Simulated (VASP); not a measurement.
# Be3N2 (P-3m1) in VASP: a series of runs

Runs on Be3N2. Level: PBEsol. Tasks: single point.

All numbers are computed with VASP 6.6.1; they aren't measurements. Logs are shortened: lines on timing, memory, paths and dates and some standing lists are left out, and cuts for length are marked.

**1. The cell of the first run**

Symmetry: P-3m1, No. 164, trigonal system. Conventional cell: a = 2.770 Å, b = 2.770 Å, c = 4.588 Å, α = 90.00°, β = 90.00°, γ = 120.00°. Within 2.6 Å of Be (site symmetry -3m) lie 6 N at 1.98 Å and 6 Be at 2.27 Å. Within 2.3 Å of Be (site symmetry 3m) lie 4 N at 1.66 to 1.82 Å and 6 Be at 2.11 to 2.27 Å. Within 2.2 Å of N (site symmetry 3m) lie 7 Be at 1.66 to 1.98 Å.

**2. Single point, PBEsol**

Input file INCAR:

```
PREC = Accurate
ENCUT = 600
EDIFF = 1E-6
ISMEAR = 0
SIGMA = 0.01
LREAL = False
LASPH = True
NELM = 120
ALGO = Normal
ISIF = 2
LWAVE = False
LCHARG = False
GGA = PS
NBANDS = 16
GGA_COMPAT = False
```

Input file KPOINTS:

```
Automatic mesh
0
Gamma
  7 7 4
```

Input file POSCAR:

```
Be3N2
1.0
    2.7700098227      0.0000000000      0.0000000000
   -1.3850049114      2.3988985506      0.0000000000
    0.0000000000      0.0000000000      4.5879046479
Be N
3 2
Direct
    0.0000000000      0.0000000000      0.0000000000
    0.6666666667      0.3333333333      0.6496330000
    0.3333333333      0.6666666667      0.3503670000
    0.3333333333      0.6666666667      0.7470580000
    0.6666666667      0.3333333333      0.2529420000
```

Potentials or basis: VASP PAW PBE potentials, release 64 (Be, N).

Started as:

```
$ cat potpaw_PBE.64/Be/POTCAR potpaw_PBE.64/N/POTCAR > POTCAR
$ mpirun -np 1 vasp_std > vasp.out
```

OUTCAR:

```text
PREC = Accurate
   ENCUT = 600
   EDIFF = 1E-6
   ISMEAR = 0
   LREAL = False
   LASPH = True
   NELM = 120
   ISIF = 2
   GGA = PS

 ion  position               nearest neighbor table
   1  0.000  0.000  0.000-   4 1.98   5 1.98   5 1.98   4 1.98   5 1.98   4 1.98   3 2.27   2 2.27
                             3 2.27   2 2.27   3 2.27   2 2.27
   2  0.667  0.333  0.650-   4 1.66   4 1.66   4 1.66   5 1.82   3 2.11   3 2.11   3 2.11   1 2.27
                             1 2.27   1 2.27
   3  0.333  0.667  0.350-   5 1.66   5 1.66   5 1.66   4 1.82   2 2.11   2 2.11   2 2.11   1 2.27
                             1 2.27   1 2.27
   4  0.333  0.667  0.747-   2 1.66   2 1.66   2 1.66   3 1.82   1 1.98   1 1.98   1 1.98
   5  0.667  0.333  0.253-   3 1.66   3 1.66   3 1.66   2 1.82   1 1.98   1 1.98   1 1.98

  LATTYP: Found a hexagonal cell.
 ALAT       =     2.7700098227
 C/A-ratio  =     1.6562773931

  Lattice vectors:

 A1 = (   2.7700098227,   0.0000000000,   0.0000000000)
 A2 = (  -1.3850049114,   2.3988985506,   0.0000000000)
 A3 = (   0.0000000000,   0.0000000000,   4.5879046479)

Analysis of symmetry for initial positions (statically):
=====================================================================
 Subroutine PRICEL returns:
 Original cell was already a primitive cell.

 Routine SETGRP: Setting up the symmetry group for a
 hexagonal supercell.

 Subroutine GETGRP returns: Found 12 space group operations
 (whereof 12 operations were pure point group operations)
 out of a pool of 24 trial point group operations.

The static configuration has the point symmetry D_3d.

Analysis of symmetry for dynamics (positions and initial velocities):
=====================================================================
 Subroutine PRICEL returns:
 Original cell was already a primitive cell.

 Routine SETGRP: Setting up the symmetry group for a
 hexagonal supercell.

 Subroutine GETGRP returns: Found 12 space group operations
 (whereof 12 operations were pure point group operations)
 out of a pool of 24 trial point group operations.

The dynamic configuration has the point symmetry D_3d.

 Subroutine INISYM returns: Found 12 space group operations
 (whereof 12 operations are pure point group operations),
 and found     1 'primitive' translations

----------------------------------------------------------------------------------------

                                     Primitive cell

  volume of cell :      30.4865

  direct lattice vectors                    reciprocal lattice vectors
     2.770009823  0.000000000  0.000000000     0.361009550  0.208428989  0.000000000
    -1.385004911  2.398898551  0.000000000     0.000000000  0.416857978  0.000000000
     0.000000000  0.000000000  4.587904648     0.000000000  0.000000000  0.217964425

  length of vectors
     2.770009823  2.770009542  4.587904648     0.416857936  0.416857978  0.217964425

  position of ions in fractional coordinates (direct lattice)
     0.000000000  0.000000000  0.000000000
     0.666666667  0.333333333  0.649633000
     0.333333333  0.666666667  0.350367000
     0.333333333  0.666666667  0.747058000
     0.666666667  0.333333333  0.252942000

  ion indices of the primitive-cell ions
   primitive index   ion index
                 1           1
                 2           2
                 3           3
                 4           4
                 5           5

----------------------------------------------------------------------------------------

 KPOINTS: Automatic mesh

Automatic generation of k-mesh.
 Grid dimensions read from file:
 generate k-points for:    7    7    4

 Generating k-lattice:

  Cartesian coordinates                     Fractional coordinates (reciprocal lattice)
     0.051572793  0.029775570  0.000000000     0.142857143 -0.000000000  0.000000000
     0.000000000  0.059551140  0.000000000     0.000000000  0.142857143  0.000000000
     0.000000000  0.000000000  0.054491106     0.000000000  0.000000000  0.250000000

  Length of vectors
     0.059551134  0.059551140  0.054491106

  Shift w.r.t. Gamma in fractional coordinates (k-lattice)
     0.000000000  0.000000000  0.000000000

 Subroutine IBZKPT returns following result:
 ===========================================

 Found     28 irreducible k-points:

 Following reciprocal coordinates:
            Coordinates               Weight
  0.000000  0.000000  0.000000      1.000000
  0.142857  0.000000  0.000000      6.000000
  0.285714 -0.000000  0.000000      6.000000
  0.428571  0.000000  0.000000      6.000000
  0.142857  0.142857  0.000000      6.000000
  0.285714  0.142857  0.000000     12.000000
[... 16 lines left out ...]
  0.285714 -0.000000  0.500000      6.000000
  0.428571  0.000000  0.500000      6.000000
 [... further k-points ...]
   k-points           NKPTS =     28   k-points in BZ     NKDIM =     28   number of bands    NBANDS=     16
   number of dos      NEDOS =    301   number of ions     NIONS =      5
   total plane-waves  NPLWV =  23040
   dimension x,y,z NGX =    24 NGY =   24 NGZ =   40
   dimension x,y,z NGXF=    48 NGYF=   48 NGZF=   80
   ions per type =               3   2
   NGX,Y,Z   is equivalent  to a cutoff of  14.40, 14.40, 14.49 a.u.
   NGXF,Y,Z  is equivalent  to a cutoff of  28.81, 28.81, 28.99 a.u.
 SYSTEM =  unknown system
   PREC   = accura    normal or accurate (medium, high low for compatibility)
   ISTART =      0    job   : 0-new  1-cont  2-samecut
   ICHARG =      2    charge: 1-file 2-atom 10-const
   ISPIN  =      1    spin polarized calculation?
   LNONCOLLINEAR =      F non collinear calculations
   LSORBIT =      F    spin-orbit coupling
   LASPH  =      T    aspherical Exc in radial PAW
   ENCUT  =  600.0 eV  44.10 Ry    6.64 a.u.   5.53  5.53  9.16*2*pi/ulx,y,z
   NELM   =    120;   NELMIN=  2; NELMDL= -5     # of ELM steps
   EDIFF  = 0.1E-05   stopping-criterion for ELM
   LREAL  =      F    real-space projection
   EDIFFG = 0.1E-04   stopping-criterion for IOM
   NSW    =      0    number of steps for IOM
   IBRION =     -1    ionic relax: 0-MD 1-quasi-New 2-CG
   NFREE  =      0    steps in history (QN), initial steepest desc. (CG)
   ISIF   =      2    stress and relaxation
   ISYM   =      2    0-nonsym 1-usesym 2-fastsym
   POTIM  = 0.5000    time-step for ionic-motion
   TEBEG  =    0.0;   TEEND  =   0.0 temperature during run
   PSTRESS=    0.0 pullay stress
   NELECT =      16.0000    total number of electrons
   NUPDOWN=      -1.0000    fix difference up-down
   EMIN   =  10.00;   EMAX   =-10.00  energy-range for DOS
   EFERMI =   0.00;   METHOD = LEGACY
   ISMEAR =     0;   SIGMA  =   0.01  broadening in eV -4-tet -1-fermi 0-gaus
   EFERMI_NEDOS =   21; number of points for ismear=-14 and -15
   IALGO  =     38    algorithm
   IMIX   =      4    mixing-type and parameters
     AMIX     =   0.40;   BMIX     =  1.00
     AMIX_MAG =   1.60;   BMIX_MAG =  1.00
  volume/ion in A,a.u.               =       6.10        41.15
  Fermi-wavevector in a.u.,A,eV,Ry     =   1.320522  2.495425 23.725544  1.743778
  Thomas-Fermi vector in A             =   2.450342
   LORBIT       =      0    0 simple, 1 ext, 2 COOP (PROOUT), +10 PAW based schemes
   GGA     = PS    functional components
   LHFCALC =     F    Hartree Fock is set to
   AEXX    =    0.0000 exact exchange contribution
   IVDW    =     0    specifies the selected vdW correction
   LEPSILON=     F    determine dielectric tensor
   LRPA    =     F    only Hartree local field effects (RPA)
 non-spin polarized calculation
 Gauss-broadening in eV      SIGMA  =   0.01
  energy-cutoff  :      600.00
  volume of cell :       30.49
 maximum number of plane-waves:      1050
 NGX is ok and might be reduce to    24
   NGX = 11   NGY = 11   NGZ = 19

 number of electron      16.0000002 magnetization

 Free energy of the ion-electron system (eV)
  ---------------------------------------------------
  ext. energy  EPLUGINS =         0.00000000
  ---------------------------------------------------
  free energy    TOTEN  =       -33.97255567 eV

  energy without entropy =      -33.97255567  energy(sigma->0) =      -33.97255567

 E-fermi :   7.5814     XC(G=0): -12.1018

 val. band max:        7.4691490188   @ k =   0.0000   0.0000   0.0000
 cond. band min:      12.1020820789   @ k =   0.4286   0.0000   0.5000
 fundamental gap:      4.6329330602
 Fermi energy:         7.5814406451

 k-point     1 :       0.0000    0.0000    0.0000
  band No.  band energies     occupation
      1      -9.9832      2.00000
      2      -7.2157      2.00000
      3      -1.1379      2.00000
      4       5.9778      2.00000
      5       5.9778      2.00000
      6       7.1613      2.00000
[... 8 lines left out ...]
     15      19.0598      0.00000
     16      21.1926      0.00000

 k-point     2 :       0.1429    0.0000    0.0000
  band No.  band energies     occupation
      1      -9.6730      2.00000
      2      -6.9963      2.00000
      3      -0.8019      2.00000
      4       4.3568      2.00000
      5       5.2415      2.00000
      6       6.0375      2.00000
[... 8 lines left out ...]
     15      19.5209      0.00000
     16      19.6029      0.00000

 k-point     3 :       0.2857   -0.0000    0.0000
  band No.  band energies     occupation
      1      -8.7945      2.00000
      2      -6.4983      2.00000
      3       0.1231      2.00000
      4       1.8010      2.00000
      5       3.7508      2.00000
      6       4.1061      2.00000
[... 8 lines left out ...]
     15      20.7980      0.00000
     16      20.8271      0.00000
[... 362 lines left out ...]
 k-point    23 :       0.2857   -0.0000    0.5000
  band No.  band energies     occupation
      1      -7.9584      2.00000
      2      -7.7935      2.00000
      3       1.3644      2.00000
      4       2.4353      2.00000
      5       3.6116      2.00000
      6       4.8543      2.00000
[... 8 lines left out ...]
     15      21.0696      0.00000
     16      21.8855      0.00000

 k-point    24 :       0.4286    0.0000    0.5000
  band No.  band energies     occupation
      1      -7.0908      2.00000
      2      -6.9409      2.00000
      3      -0.4949      2.00000
      4       0.5769      2.00000
      5       4.2620      2.00000
      6       4.6491      2.00000
[... 8 lines left out ...]
     15      20.8816      0.00000
     16      22.4619      0.00000

 [... further k-points ...]

------------------------ aborting loop because EDIFF is reached ----------------------------------------

  FORCE on cell =-STRESS in cart. coord.  units (eV):
  Direction    XX          YY          ZZ          XY          YZ          ZX
  --------------------------------------------------------------------------------------
  -------------------------------------------------------------------------------------
  Total        2.0405667      2.0405661      1.3783779     -0.0000000      0.0000000      0.0000000
  in kB      107.2392578    107.2392288     72.4388089     -0.0000000      0.0000000      0.0000000
  external PRESSURE =      95.6390985 kB  Pullay stress =       0.0000000 kB

 VOLUME and BASIS-vectors are now :
 -----------------------------------------------------------------------------
  energy-cutoff  :      600.00
  volume of cell :       30.49
      direct lattice vectors                 reciprocal lattice vectors
     2.770009823  0.000000000  0.000000000     0.361009550  0.208428989  0.000000000
    -1.385004911  2.398898551  0.000000000     0.000000000  0.416857978  0.000000000
     0.000000000  0.000000000  4.587904648     0.000000000  0.000000000  0.217964425

 POSITION                                       TOTAL-FORCE (eV/Angst)
 -----------------------------------------------------------------------------------
      0.00000      0.00000      0.00000        -0.000000     -0.000000      0.000000
      1.38500      0.79963      2.98045        -0.000000      0.000000     -0.104685
     -0.00000      1.59927      1.60745         0.000000      0.000000      0.104685
     -0.00000      1.59927      3.42743         0.000000     -0.000000      0.242963
      1.38500      0.79963      1.16047        -0.000000     -0.000000     -0.242963
 -----------------------------------------------------------------------------------
    total drift:                                0.000000     -0.000000     -0.000000

  FREE ENERGIE OF THE ION-ELECTRON SYSTEM (eV)
  ---------------------------------------------------
  free  energy   TOTEN  =       -33.9725556719 eV

  energy  without entropy=      -33.9725556719  energy(sigma->0) =      -33.97255567
```

It took 29 s on 1 thread of Intel Xeon 8259CL, shared host; peak memory 0.13 GiB.

What came out:

```
Free energy            : -33.9726 eV
Pressure               : 9.6 GPa
Largest force          : 0.243 eV/Å
Band gap on the k mesh : 4.63 eV (least direct gap 6.40 eV)
```

Forces on the atoms (eV/Å):
```
Be   0.000  0.000  0.000
Be   0.000  0.000 -0.105
Be   0.000  0.000  0.105
N    0.000  0.000  0.243
N    0.000  0.000 -0.243
```

Levels at points of the mesh, in eV from the valence-band top:
```tsv
k point	band 6	band 7	band 8	band 9	band 10	band 11
(0.00, 0.00, 0.00)	-0.31	-0.31	0.00	7.00	7.57	8.55
(0.00, 0.00, 0.50)	-1.25	-0.53	-0.53	7.05	8.14	8.14
```

Caveat: the cell stands under pressure; the PAW data sets were made with another functional, which shifts forces and pressure a little. A k mesh can miss the band edges.

**3. Single point, PBEsol**

This run uses another cell than the first one, of 6.67 Å³/atom.

Input file INCAR:

```
SYSTEM = Be3N2
PREC = Accurate ; ENCUT = 600
EDIFF = 1E-6 ; ISMEAR = 0
SIGMA = 0.01 ; LREAL = .False.
LASPH = .True. ; NELM = 120
ALGO = Normal ; ISIF = 2
LWAVE = .False. ; LCHARG = .False.
GGA = PS ; NBANDS = 16
GGA_COMPAT = .False.
```

Input file KPOINTS:

```
regular mesh
0
Gamma
  7 7 4
  0 0 0
```

Changes to POSCAR since step 2:

```diff
@@ -2,5 +2,5 @@
 1.0
-    2.7700098227      0.0000000000      0.0000000000
-   -1.3850049114      2.3988985506      0.0000000000
-    0.0000000000      0.0000000000      4.5879046479
+    2.8548582786      0.0000000000      0.0000000000
+   -1.4274291393      2.4723794589      0.0000000000
+    0.0000000000      0.0000000000      4.7284372271
 Be N
```

Potentials or basis: VASP PAW PBE potentials, release 64 (Be, N).

Started as:

```
$ cat potpaw_PBE.64/Be/POTCAR potpaw_PBE.64/N/POTCAR > POTCAR
$ mpirun -np 1 vasp_std > vasp.out
```

It took 32 s on 1 thread of Intel Xeon 8259CL, shared host; peak memory 0.13 GiB.

Results (log left out):

| Quantity | Value |
| --- | --- |
| Free energy | -33.9512 eV |
| Pressure | -11.1 GPa |
| Largest force | 0.099 eV/Å |
| Band gap on the k mesh | 4.35 eV (least direct gap 5.89 eV) |

Forces in eV/Å, atoms in the order of the input:
```
Be   0.000  0.000  0.000
Be   0.000  0.000  0.038
Be   0.000  0.000 -0.038
N    0.000  0.000 -0.099
N    0.000  0.000  0.099
```

Stress tensor (GPa, compression positive):
```
-11.61   0.00   0.00
  0.00 -11.61   0.00
  0.00   0.00 -10.13
```

Levels at points of the mesh, in eV from the valence-band top:
```tsv
k point	band 5	band 6	band 7	band 8	band 9	band 10	band 11	band 12
(0.00, 0.00, 0.00)	-1.37	-0.30	-0.30	0.00	5.89	6.82	8.18	8.18
(0.00, 0.00, 0.50)	-1.16	-1.16	-0.49	-0.49	6.30	7.79	7.79	8.37
```

Caveat: the cell stands under tension; the PAW data sets were made with another functional, which shifts forces and pressure a little. A k mesh can miss the band edges.

**4. Single point, PBEsol**

This run uses another cell than the first one, of 6.87 Å³/atom.

Input file INCAR:

```
PREC = Accurate
ENCUT = 600
EDIFF = 1E-6
ISMEAR = 0
SIGMA = 0.01
LREAL = False
LASPH = True
NELM = 120
ALGO = Normal
ISIF = 2
LWAVE = False
LCHARG = True
GGA = PS
LELF = True
LVHAR = True
NBANDS = 16
GGA_COMPAT = False
```

Input file KPOINTS:

```
Automatic mesh
0
Gamma
  7 7 4
```

Changes to POSCAR since step 3:

```diff
@@ -2,5 +2,5 @@
 1.0
-    2.8548582786      0.0000000000      0.0000000000
-   -1.4274291393      2.4723794589      0.0000000000
-    0.0000000000      0.0000000000      4.7284372271
+    2.8820490415      0.0000000000      0.0000000000
+   -1.4410245208      2.4959273472      0.0000000000
+    0.0000000000      0.0000000000      4.7734726731
 Be N
```

Started as:

```
$ cat potpaw_PBE.64/Be/POTCAR potpaw_PBE.64/N/POTCAR > POTCAR
$ mpirun -np 1 vasp_std > vasp.out
```

Run time: 28 s. Hardware: 1 thread of Intel Xeon 8259CL, shared host; peak memory 0.13 GiB.

Results (log left out):

```
Free energy            : -33.8704 eV
Pressure               : -16.3 GPa
Largest force          : 0.193 eV/Å
Band gap on the k mesh : 4.26 eV (least direct gap 5.56 eV)
```

Forces in eV/Å, atoms in the order of the input:
```
Be   0.000  0.000  0.000
Be   0.000  0.000  0.076
Be   0.000  0.000 -0.076
N    0.000  0.000 -0.193
N    0.000  0.000  0.193
```

Stress tensor (GPa, compression positive):
```
-17.20   0.00   0.00
  0.00 -17.20   0.00
  0.00   0.00 -14.46
```

Levels at points of the mesh, in eV from the valence-band top:
```
           k point  band 4  band 5  band 6  band 7  band 8  band 9  band 10  band 11  band 12  band 13
(0.00, 0.00, 0.00)   -1.34   -1.34   -0.29   -0.29    0.00    5.56     6.59     8.07     8.07    10.48
(0.00, 0.00, 0.50)   -3.74   -1.13   -1.13   -0.48   -0.48    6.07     7.68     7.68     8.01     9.18
```

Caveat: the cell stands under tension; the PAW data sets were made with another functional, which shifts forces and pressure a little. A k mesh can miss the band edges.

**5. The runs side by side**

| cell | gap on the mesh (eV) | pressure (GPa) | largest force (eV/Å) |
| --- | --- | --- | --- |
| a = 2.770, b = 2.770, c = 4.588 Å, angles 90.0, 90.0, 120.0°, 5 atoms | 4.63 | 9.6 | 0.24 |
| a = 2.855, b = 2.855, c = 4.728 Å, angles 90.0, 90.0, 120.0°, 5 atoms | 4.35 | -11.1 | 0.10 |
| a = 2.882, b = 2.882, c = 4.773 Å, angles 90.0, 90.0, 120.0°, 5 atoms | 4.26 | -16.3 | 0.19 |

Alike in all rows: task single point; level PBEsol; potentials or basis VASP PAW PBE potentials, release 64 (Be, N); no spin polarisation; k mesh 7 × 7 × 4; cutoff (eV) 600; smearing gaussian 0.01 eV.

Caveats: the PAW data sets were made with another functional, which shifts forces and pressure a little; the cell stands under tension (at least some runs); the cell stands under pressure (at least some runs).

Total energies depend on the potentials used, so only differences within one code and one set of settings carry meaning.
